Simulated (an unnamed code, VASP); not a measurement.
# WS2 (Tungstenite): VASP beside the unnamed code

Aim: how closely do two programs agree when they are given the same cell, functional and k mesh? The cell is taken from a series of runs on this material, whose earlier steps may have relaxed, scaled, displaced or heated it; both programs get it as it stands.

Program: the unnamed code. Level of theory: plane waves, with VASP 6.6.1 beside it; PBEsol. Results are calculated unless marked as measured.

## Step 1: The structure

Symmetry: P6_3/mmc, No. 194, hexagonal system. Conventional cell: a = 3.146 Å, b = 3.146 Å, c = 12.694 Å, α = 90.00°, β = 90.00°, γ = 120.00°. W has 6 S at 2.40 Å nearest. Nearest to S lie 3 W at 2.40 Å. Farther neighbours and most contacts between anions are not listed.

Structure file:

```
W S
1.0
     3.14609    0.00000    0.00000
    -1.57304    2.72459    0.00000
     0.00000    0.00000   12.69429
W S
2 4
Cartesian
  0.0000 1.8164 3.1736
  1.5730 0.9082 9.5207
  0.0000 1.8164 7.9531
  1.5730 0.9082 1.6060
  0.0000 1.8164 11.0883
  1.5730 0.9082 4.7412
```

## Step 2: VASP: single point, PBEsol

With cell and atoms fixed, the geometry can't cause a difference; cores, projectors, grids and the points listed under the comparison can.

Lines of VASP's logs that name or quote its potential files are left out.

INCAR

```
SYSTEM = WS2
PREC = Accurate
ENCUT = 520
EDIFF = 1E-06
NELM = 120
ISMEAR = 0
SIGMA = 0.01
LREAL = .FALSE.
ALGO = Normal
GGA = PS
NBANDS = 24
LASPH = .TRUE.
LORBIT = 11
LWAVE = .FALSE.
LCHARG = .FALSE.
ISIF = 2
GGA_COMPAT = .FALSE.
EFERMI = MIDGAP
KPAR = 2
```

POSCAR

```
WS2
1.0
    3.1460877282      0.0000000000      0.0000000000
   -1.5730438641      2.7245918951      0.0000000000
    0.0000000000      0.0000000000     12.6942873245
W S
2 4
Direct
    0.3333333334      0.6666666668      0.2500000000
    0.6666666668      0.3333333334      0.7500000000
    0.3333333334      0.6666666668      0.6265119651
    0.6666666668      0.3333333334      0.1265119651
    0.3333333334      0.6666666668      0.8734880349
    0.6666666668      0.3333333334      0.3734880349
```

KPOINTS

```
Automatic mesh
0
Gamma
8 8 2
0 0 0
```

PAW data sets: W and S (PBE family, release 64).

Command:

```
$ mpirun -np 2 vasp_std
```

Numbers of over 12 decimals in the logs are rounded to 6 here.

Output:

```text
[banner, memory and clock lines left out]
running    2 mpi-ranks, on    1 nodes
 distrk:  each k-point on    1 cores,    2 groups
 distr:  one band on    1 cores,    1 groups

 POSCAR found type information on POSCAR W S
 POSCAR found :  2 types and       6 ions
|                                                                             |
|               ----> ADVICE to this user running VASP <----                  |
|                                                                             |
|     You enforced a specific xc type in the INCAR file but a different       |
|     [... a line on the potential file left out ...]
|     I HOPE YOU KNOW WHAT YOU ARE DOING!                                     |
|                                                                             |

 LDA part: xc-table for (Slater+PW92), standard interpolation
 POSCAR, INCAR and KPOINTS ok, starting setup
 FFT: planning ... GRIDC
 FFT: planning ... GRID_SOFT
 FFT: planning ... GRID
 WAVECAR not read
 entering main loop
       N       E                     dE             d eps       ncg     rms          rms(c)
DAV:   1     0.194371869912E+03    0.19437E+03   -0.16188E+04   960   0.132E+03
DAV:   2    -0.372319441150E+02   -0.23160E+03   -0.22295E+03  1320   0.290E+02
DAV:   3    -0.530011470531E+02   -0.15769E+02   -0.15656E+02  1320   0.724E+01
DAV:   4    -0.533265851319E+02   -0.32544E+00   -0.32473E+00  1304   0.117E+01
DAV:   5    -0.533337498378E+02   -0.71647E-02   -0.71617E-02  1312   0.154E+00    0.413E+01
DAV:   6    -0.510977366187E+02    0.22360E+01   -0.94991E+00  1392   0.153E+01    0.186E+01
DAV:   7    -0.508004944062E+02    0.29724E+00   -0.31951E+00  1272   0.101E+01    0.875E+00
DAV:   8    -0.506763162926E+02    0.12418E+00   -0.43543E-01  1312   0.425E+00    0.141E+00
DAV:   9    -0.506713930449E+02    0.49232E-02   -0.67687E-02  1296   0.141E+00    0.578E-01
DAV:  10    -0.506697017468E+02    0.16913E-02   -0.14755E-02  1352   0.702E-01    0.343E-01
DAV:  11    -0.506696549463E+02    0.46801E-04   -0.18904E-03  1360   0.257E-01    0.111E-01
DAV:  12    -0.506696321344E+02    0.22812E-04   -0.39591E-04  1312   0.127E-01    0.642E-02
DAV:  13    -0.506696363804E+02   -0.42460E-05   -0.38749E-05  1392   0.332E-02    0.164E-02
DAV:  14    -0.506696358409E+02    0.53950E-06   -0.17606E-06   976   0.766E-03
   1 F= -.50669636E+02 E0= -.50669636E+02  d E =0.000000E+00
```

Hardware: 2 MPI ranks of Intel Xeon Platinum 8375C at 2.90GHz (Ice Lake), shared host.

Parts of OUTCAR (step 2):

```text
ion  position               nearest neighbor table
   1  0.333  0.667  0.250-   4 2.40   6 2.40   4 2.40   6 2.40   4 2.40   6 2.40
   2  0.667  0.333  0.750-   3 2.40   5 2.40   3 2.40   5 2.40   3 2.40   5 2.40
   3  0.333  0.667  0.627-   2 2.40   2 2.40   2 2.40
   4  0.667  0.333  0.127-   1 2.40   1 2.40   1 2.40
   5  0.333  0.667  0.873-   2 2.40   2 2.40   2 2.40
   6  0.667  0.333  0.373-   1 2.40   1 2.40   1 2.40

  LATTYP: Found a hexagonal cell.
 ALAT       =     3.1460877282
 C/A-ratio  =     4.0349438481

 Subroutine GETGRP returns: Found 24 space group operations
 (whereof 12 operations were pure point group operations)

The static configuration has the point symmetry D_3d.
 The point group associated with its full space group is D_6h.

 Found     20 irreducible k-points:

   k-points           NKPTS =     20   k-points in BZ     NKDIM =     20   number of bands    NBANDS=     24

   dimension x,y,z NGX =    24 NGY =   24 NGZ =   96
   dimension x,y,z NGXF=    48 NGYF=   48 NGZF=  192

   ENCUT  =  520.0 eV  38.22 Ry    6.18 a.u.   5.85  5.85 23.60*2*pi/ulx,y,z

   NELECT =      36.0000    total number of electrons

 k-points in reciprocal lattice and weights: Automatic mesh
   0.00000000  0.00000000  0.00000000       0.008
   0.12500000 -0.00000000  0.00000000       0.047
   0.25000000 -0.00000000  0.00000000       0.047
   0.37500000 -0.00000000  0.00000000       0.047
   0.50000000 -0.00000000  0.00000000       0.023
   0.12500000  0.12500000  0.00000000       0.047
   0.25000000  0.12500000  0.00000000       0.094
   0.37500000  0.12500000  0.00000000       0.094
   0.25000000  0.25000000  0.00000000       0.047
[...]
0.25000000  0.25000000  0.50000000       0.047
   0.37500000  0.25000000  0.50000000       0.047

 average (electrostatic) potential at core
       1 -39.8887       2 -39.8887       3 -86.0479       4 -86.0479       5 -86.0479
       6 -86.0479

 E-fermi :   6.5299

 k-point     1 :       0.0000    0.0000    0.0000
  band No.  band energies     occupation
    ...
     14       3.8405      2.00000
     15       3.8405      2.00000
     16       4.2787      2.00000
     17       4.7757      2.00000
     18       5.8920      2.00000
     19       8.3735      0.00000
     20       8.3745      0.00000
     21       8.3819      0.00000
     22       8.3841      0.00000
     23       8.4817      0.00000
    ...

 k-point     2 :       0.1250   -0.0000    0.0000
  band No.  band energies     occupation
    ...
     14       3.4512      2.00000
     15       3.8132      2.00000
     16       4.5712      2.00000
     17       4.7825      2.00000
     18       5.4714      2.00000
     19       7.8819      0.00000
     20       8.1875      0.00000
     21       8.2406      0.00000
     22       8.2805      0.00000
     23       8.3359      0.00000
    ...

 k-point     3 :       0.2500   -0.0000    0.0000
  band No.  band energies     occupation
    ...
     14       3.4223      2.00000
     15       3.4552      2.00000
     16       4.0901      2.00000
     17       4.3822      2.00000
     18       4.5026      2.00000
     19       7.3552      0.00000
     20       7.9349      0.00000
     21       8.0920      0.00000
     22       8.2426      0.00000
     23       8.4440      0.00000
    ...

  Total       -0.2957472     -0.2957472     -0.1602702      0.0000000      0.0000000     -0.0000000
  in kB       -4.3546239     -4.3546239     -2.3598417      0.0000000      0.0000000     -0.0000000
  external PRESSURE =      -3.6896965 kB  Pullay stress =       0.0000000 kB

  energy-cutoff  :      520.00
  volume of cell :      108.81
      direct lattice vectors                 reciprocal lattice vectors
     3.146087728  0.000000000  0.000000000     0.317855091  0.183513722  0.000000000
    -1.573043864  2.724591895  0.000000000     0.000000000  0.367027444  0.000000000
     0.000000000  0.000000000 12.694287324     0.000000000  0.000000000  0.078775592

 POSITION                                       TOTAL-FORCE (eV/Angst)
 -----------------------------------------------------------------------------------
      0.00000      1.81639      3.17357         0.000000     -0.000000      0.000000
      1.57304      0.90820      9.52072         0.000000      0.000000      0.000000
      0.00000      1.81639      7.95312         0.000000      0.000000      0.019613
      1.57304      0.90820      1.60598        -0.000000     -0.000000      0.019613
      0.00000      1.81639     11.08831         0.000000      0.000000     -0.019613
      1.57304      0.90820      4.74116        -0.000000     -0.000000     -0.019613
 -----------------------------------------------------------------------------------
    total drift:                               -0.000000     -0.000000      0.000000

  FREE ENERGIE OF THE ION-ELECTRON SYSTEM (eV)
  ---------------------------------------------------
  free  energy   TOTEN  =       -50.6696358409 eV

  energy  without entropy=      -50.6696358409  energy(sigma->0) =      -50.66963584

 total charge
# of ion       s       p       d       tot
------------------------------------------
    1        0.569   0.728   4.315   5.612
    2        0.569   0.728   4.315   5.612
    3        1.354   2.345   0.000   3.699
    4        1.354   2.345   0.000   3.699
    5        1.354   2.345   0.000   3.699
    6        1.354   2.345   0.000   3.699
--------------------------------------------------
tot          6.551  10.839   8.630  26.020

[... 3 further parts left out ...]
```

This run has no spin polarisation, so a moment on W, if there is one, isn't seen. The data set W keeps the semicore shell frozen, which is cheaper and a little less accurate.

## Step 3: unnamed code: single point, PBEsol

The unnamed code runs on its default PAW (the set named soft_2) files.

The same cell, functional and mesh now go to the unnamed code, which takes its cutoff from its data sets.

input.yaml

```yaml
crystal:
  lattice:
    - [3.1460877282, 0.0, 0.0]
    - [-1.5730438641, 2.7245918951, 0.0]
    - [0.0, 0.0, 12.6942873245]
  atoms:
    - { symbol: W, position: [0.3333333333, 0.6666666667, 0.25] }
    - { symbol: W, position: [0.6666666667, 0.3333333333, 0.75] }
    - { symbol: S, position: [0.3333333333, 0.6666666667, 0.6265119651] }
    - { symbol: S, position: [0.6666666667, 0.3333333333, 0.1265119651] }
    - { symbol: S, position: [0.3333333333, 0.6666666667, 0.8734880349] }
    - { symbol: S, position: [0.6666666667, 0.3333333333, 0.3734880349] }
kpoints:
  mp_grid: { grid: [8, 8, 2] }
  band_path:
    path:
      - [[0.0, 0.0, 0.0], [0.5, 0.0, 0.0], [0.33333333, 0.33333333, 0.0], [0.0, 0.0, 0.0], [0.0, 0.0, 0.5], [0.5, 0.0, 0.5], [0.33333333, 0.33333333, 0.5], [0.0, 0.0, 0.5]]
      - [[0.5, 0.0, 0.5], [0.5, 0.0, 0.0]]
      - [[0.33333333, 0.33333333, 0.0], [0.33333333, 0.33333333, 0.5]]
    npoints: 6
scf:
  occupations: { method: fixed }
  n_extra_bands: 10
hamiltonian:
  xc: pbesol
  pseudopotentials: { kind: paw }
output:
  optics:
    e_range: [0, 14]
    de: 0.025
    sigma: 0.1
    nscf_kmesh: { grid: [12, 12, 2] }
    kdotp_interpolation: "on"
    bands: { spectra_wanted_up_to: 14 }
  write_bands: true
```

Command:

```
$ dft run input.yaml --threads 4 --pin off --max-ram 8192MiB --backend cpu --events-out ev --progress --plain --runs-dir out
```

Output:

```text
scf.n_extra_bands = 10 over 26 filled bands (N_el = 52.0): the run solves 36 bands
Engine: dft, x86_64-unknown-linux-gnu
Pseudopotentials: kind: paw
Pseudopotential: W, paw, valence charge 14, recommended cutoff 420 eV (normal), W.paw
Pseudopotential: S, paw, valence charge 6, recommended cutoff 420 eV (normal), S.paw
Functional definition: PBEsol
  exchange = pbesol_x
  correlation = pbesol_c
Crystal: 6 atoms, lattice volume = 108.813 Å³
Basis set: ecut = 420 eV, 2107 PW (Γ)
Bands: 36, of which v1, the nominal top of the filled ones, is band 26 counted from 1 (25 counted from 0)
Symmetry: 24 space group operations
Space group: P63/mmc (ITA 194), of the structure as read, at distance tolerance 4.8e-5 Å
k-points: 20 of 128
Non-local potential: W, projectors of the file, l = 0: 3, l = 1: 2, l = 2: 2, l = 3: 1
Non-local potential: S, projectors of the file, l = 0: 2, l = 1: 2, l = 2: 2
PAW form: soft (Blöchl's): semilocal exchange-correlation on the pseudo side does not see the compensation charge
PAW frozen core: W, regenerated for the run's functional, and the local potential with it (the file was generated under x = pbe(κ = 0.804, μ = 0.219515), c = pbe(β = 0.066725))
PAW frozen core: S, regenerated for the run's functional, and the local potential with it (the file was generated under x = pbe(κ = 0.804, μ = 0.219515), c = pbe(β = 0.066725))
PAW one-centre angular grid: W, 590 points (default); XC on 64 Gauss nodes
PAW one-centre angular grid: S, 110 points (default); XC on 64 Gauss nodes
Initial density: superposition of atomic densities (neutral atoms: chi_scale 0, normalization atom), corrected by the library's trained network
Initial wavefunctions: pseudopotential atomic-orbital guess
Functional: x = pbesol(κ = 0.804, μ = 0.123457), c = pbesol(β = 0.046)
SCF iter   1: F=—  HF=-24058.176493 eV  |F-HF|=—  |Δ(HF+E_count)|=         —  Δρ=8.62e-3  dr2=1.47e-1  ethr=1.77e-3  ⟨swp⟩=5.0  Hψ=2852  notcnv=0  defer=127
preconditioner: auto → Resta (q_TF=auto, 2.412 Å⁻¹)  ε∞=6.1  [insulator: Δε(μ)=1.239 eV  Ē_g=9.474 eV  n_scr=26 (ndim 8)  ℏωp=21.4 eV  f_vac=0.027  ε∞_Penn≈6.1]
SCF iter   2: F=—  HF=-24058.157627 eV  |F-HF|=—  |Δ(HF+E_count)|=   1.89e-2  Δρ=3.22e-3  dr2=6.59e-3  ethr=2.82e-4  ⟨swp⟩=2.0  Hψ=953  notcnv=0  defer=156
SCF iter   3: F=—  HF=-24058.158696 eV  |F-HF|=—  |Δ(HF+E_count)|=   1.07e-3  Δρ=1.84e-3  dr2=1.75e-3  ethr=1.27e-5  ⟨swp⟩=2.3  Hψ=923  notcnv=0  defer=158
SCF iter   4: F=—  HF=-24058.159553 eV  |F-HF|=—  |Δ(HF+E_count)|=   8.57e-4  Δρ=3.03e-4  dr2=7.06e-5  ethr=3.36e-6  ⟨swp⟩=2.0  Hψ=1006  notcnv=0  defer=158
SCF iter   5: F=—  HF=-24058.159593 eV  |F-HF|=—  |Δ(HF+E_count)|=   4.01e-5  Δρ=4.73e-5  dr2=4.09e-6  ethr=1.36e-7  ⟨swp⟩=2.1  Hψ=976  notcnv=0  defer=67
SCF iter   6: F=—  HF=-24058.159597 eV  |F-HF|=—  |Δ(HF+E_count)|=   3.27e-6  Δρ=1.36e-5  dr2=3.88e-7  ethr=7.86e-9  ⟨swp⟩=2.0  Hψ=988  notcnv=0  defer=52
SCF iter   7: F=—  HF=-24058.159597 eV  |F-HF|=—  |Δ(HF+E_count)|=   3.48e-7  Δρ=2.39e-6  dr2=7.15e-9  ethr=7.46e-10  ⟨swp⟩=2.0  Hψ=1014  notcnv=0  defer=52
SCF iter   8: F=—  HF=-24058.159597 eV  |F-HF|=—  |Δ(HF+E_count)|=   1.05e-8  Δρ=4.43e-7  dr2=1.83e-10  ethr=1.38e-11  ⟨swp⟩=2.0  Hψ=1075  notcnv=0  defer=52
SCF iter   9: F=-24058.159597 eV  HF=-24058.159597 eV  |F-HF|=3.64e-12  |Δ(HF+E_count)|=  3.38e-10  Δρ=6.84e-8  dr2=4.84e-12  ethr=1.00e-12  ⟨swp⟩=11.3  Hψ=3035  notcnv=0
SCF 1 converged in 9 iterations: F = -24058.159597 eV  dr2 = 4.84e-12
  greatest PAW one-centre occupation: 1.000 electrons in one spin orbital (limit 2), on the W atom at site 1 (counted from 0), in its partial waves of l = 0
NSCF: frozen V_eff on 57 k-points
NSCF: frozen V_eff on 38 k-points
output.optics: what the bands over the 66 summed would add to eps1, eps2 and the energy-loss function is held between a lower and an upper bound (7 Lanczos steps). eps1, eps2 and their loss function (loss_summed_bands) are given on every row as the summed bands alone make them. Along an axis, on a row where the two bounds hold the loss function to about 1 % of the greater of itself and 0.5 % of |1/eps|, its cell (loss_completed) is given, with the completed eps1 and eps2 that it is formed of (a cell that is left empty reads nan in the table and null in the record). The two bounds hold it so along every axis on all 561 rows up to 14.000 eV. [rest of the remark cut]
SCF converged after 9 iterations
Free energy (F): -24058.159597 eV
Harris-Foulkes:  -24058.159597 eV  (|F-HF|=3.64e-12)
Internal energy: -24058.159597 eV  (E = F + TS)
E sigma→0 (E₀):  -24058.159597 eV
Fermi energy:    11.129000 eV
--- Per-component energies (eV) ---
  E_band       = -397.297446
  E_kinetic    = 1333.962817
  E_local      = -3772.186893  (includes V_loc(G=0)·N_el)
  E_nonlocal   = 120.659102
  E_hartree    = 1512.647729
  E_xc         = -917.560603
  E_vxc        = -830.184288  (∫ρ·V_xc dr)
  E_paw        = -19209.060232  (= ΣΔE_a)
  E_vpaw       = -274.843540  (= ΣTr[D̂ρ^β])
  E_aug_tail   = -0.000133  (compensation charges beyond the density's cutoff)
  E_ewald      = -3127.312766
  E_core_change = 0.691382  (= ΣΔE_core)
  E_smearing   = -0.000000  (= −TS)
  E_closure    = 0.000000  (closes the sum)
  Σ components = -24058.159597   (vs F -24058.159597, Δ=0.00e0)
--- Band table (eV; the first three rows and the last of 20) ---
  k-point 0: bands = [... 22 lower, 9.0448, 9.4885, 9.9994, 11.1290, 13.5774, 13.5774, 13.5841, 13.5841, ... 6 higher]
  k-point 1: bands = [... 22 lower, 9.0284, 9.0284, 10.7999, 10.7999, 13.5760, 13.5760, 13.5760, 13.5760, ... 6 higher]
  k-point 2: bands = [... 22 lower, 9.0245, 9.7885, 10.0072, 10.7043, 13.0908, 13.3941, 13.4516, 13.4927, ... 6 higher]
  k-point 19: bands = [... 22 lower, 8.2671, 8.2671, 10.4024, 10.4024, 12.8105, 12.8105, 13.9196, 13.9196, ... 6 higher]
```

Run time: 39 s. Hardware: 4 threads of Intel Xeon Platinum 8124M at 3.00GHz (Skylake/Cascade Lake), shared host; peak memory 1.5 GiB.

In the SCF lines HF is the Harris–Foulkes energy and dr2 the Hartree energy of the density residual, in eV; the loop may stop once dr2 is under the threshold and the program's other checks hold. Hψ counts applications of the Hamiltonian.

## Step 4: Differences

Known differences besides the potentials themselves: fixed occupations in the unnamed code, narrow Gaussian smearing in VASP; the data sets hold 52 valence electrons in the unnamed code (on its default PAW (the set named soft_2) files) and 36 in VASP; the cutoff is 420 eV in the unnamed code and 520 eV in VASP; the unnamed code makes its cores anew for this functional, VASP keeps those of its PBE data sets. Total energies have different zeros and are not compared.

Both answers:

```csv
quantity,unnamed code,VASP,difference
gap on the k mesh (eV),1.253,1.276,-0.023
```

A gap on the mesh is an upper bound, since the band edges may lie between its points; neither run holds spin-orbit coupling, which can move the band edges of a compound of W.

## Step 5: Results

```json
{
 "difference in gap on the k mesh (single point, PBEsol)": "-0.023 eV"
}
```

**Reading.** The difference in gap on the k mesh is -0.023 eV (single point, PBEsol), within the 0.08 eV picked in this series as the mark of a large difference. The data sets hold unlike numbers of valence electrons (52 in the unnamed code and 36 in VASP), so part of the differences may come from the potentials. Such differences can come from data sets, numerical settings and the points named under the comparisons, not from the functional's error against experiment.

[Lines on the potential files, build, host, timing and source positions are cut from VASP's logs without a mark.]

[Logs are printed without paths, hosts, clocks, repeated set-up lines and the standing remarks that a program may print on its own settings, such as how far it seeks lower states.]

[Hosts, paths, dates, database ids (printed as entryN), source tags and the programs' standing remarks are cut or masked in the printed files.]

[VASP runs that did not converge can be left out without a line of their own.]
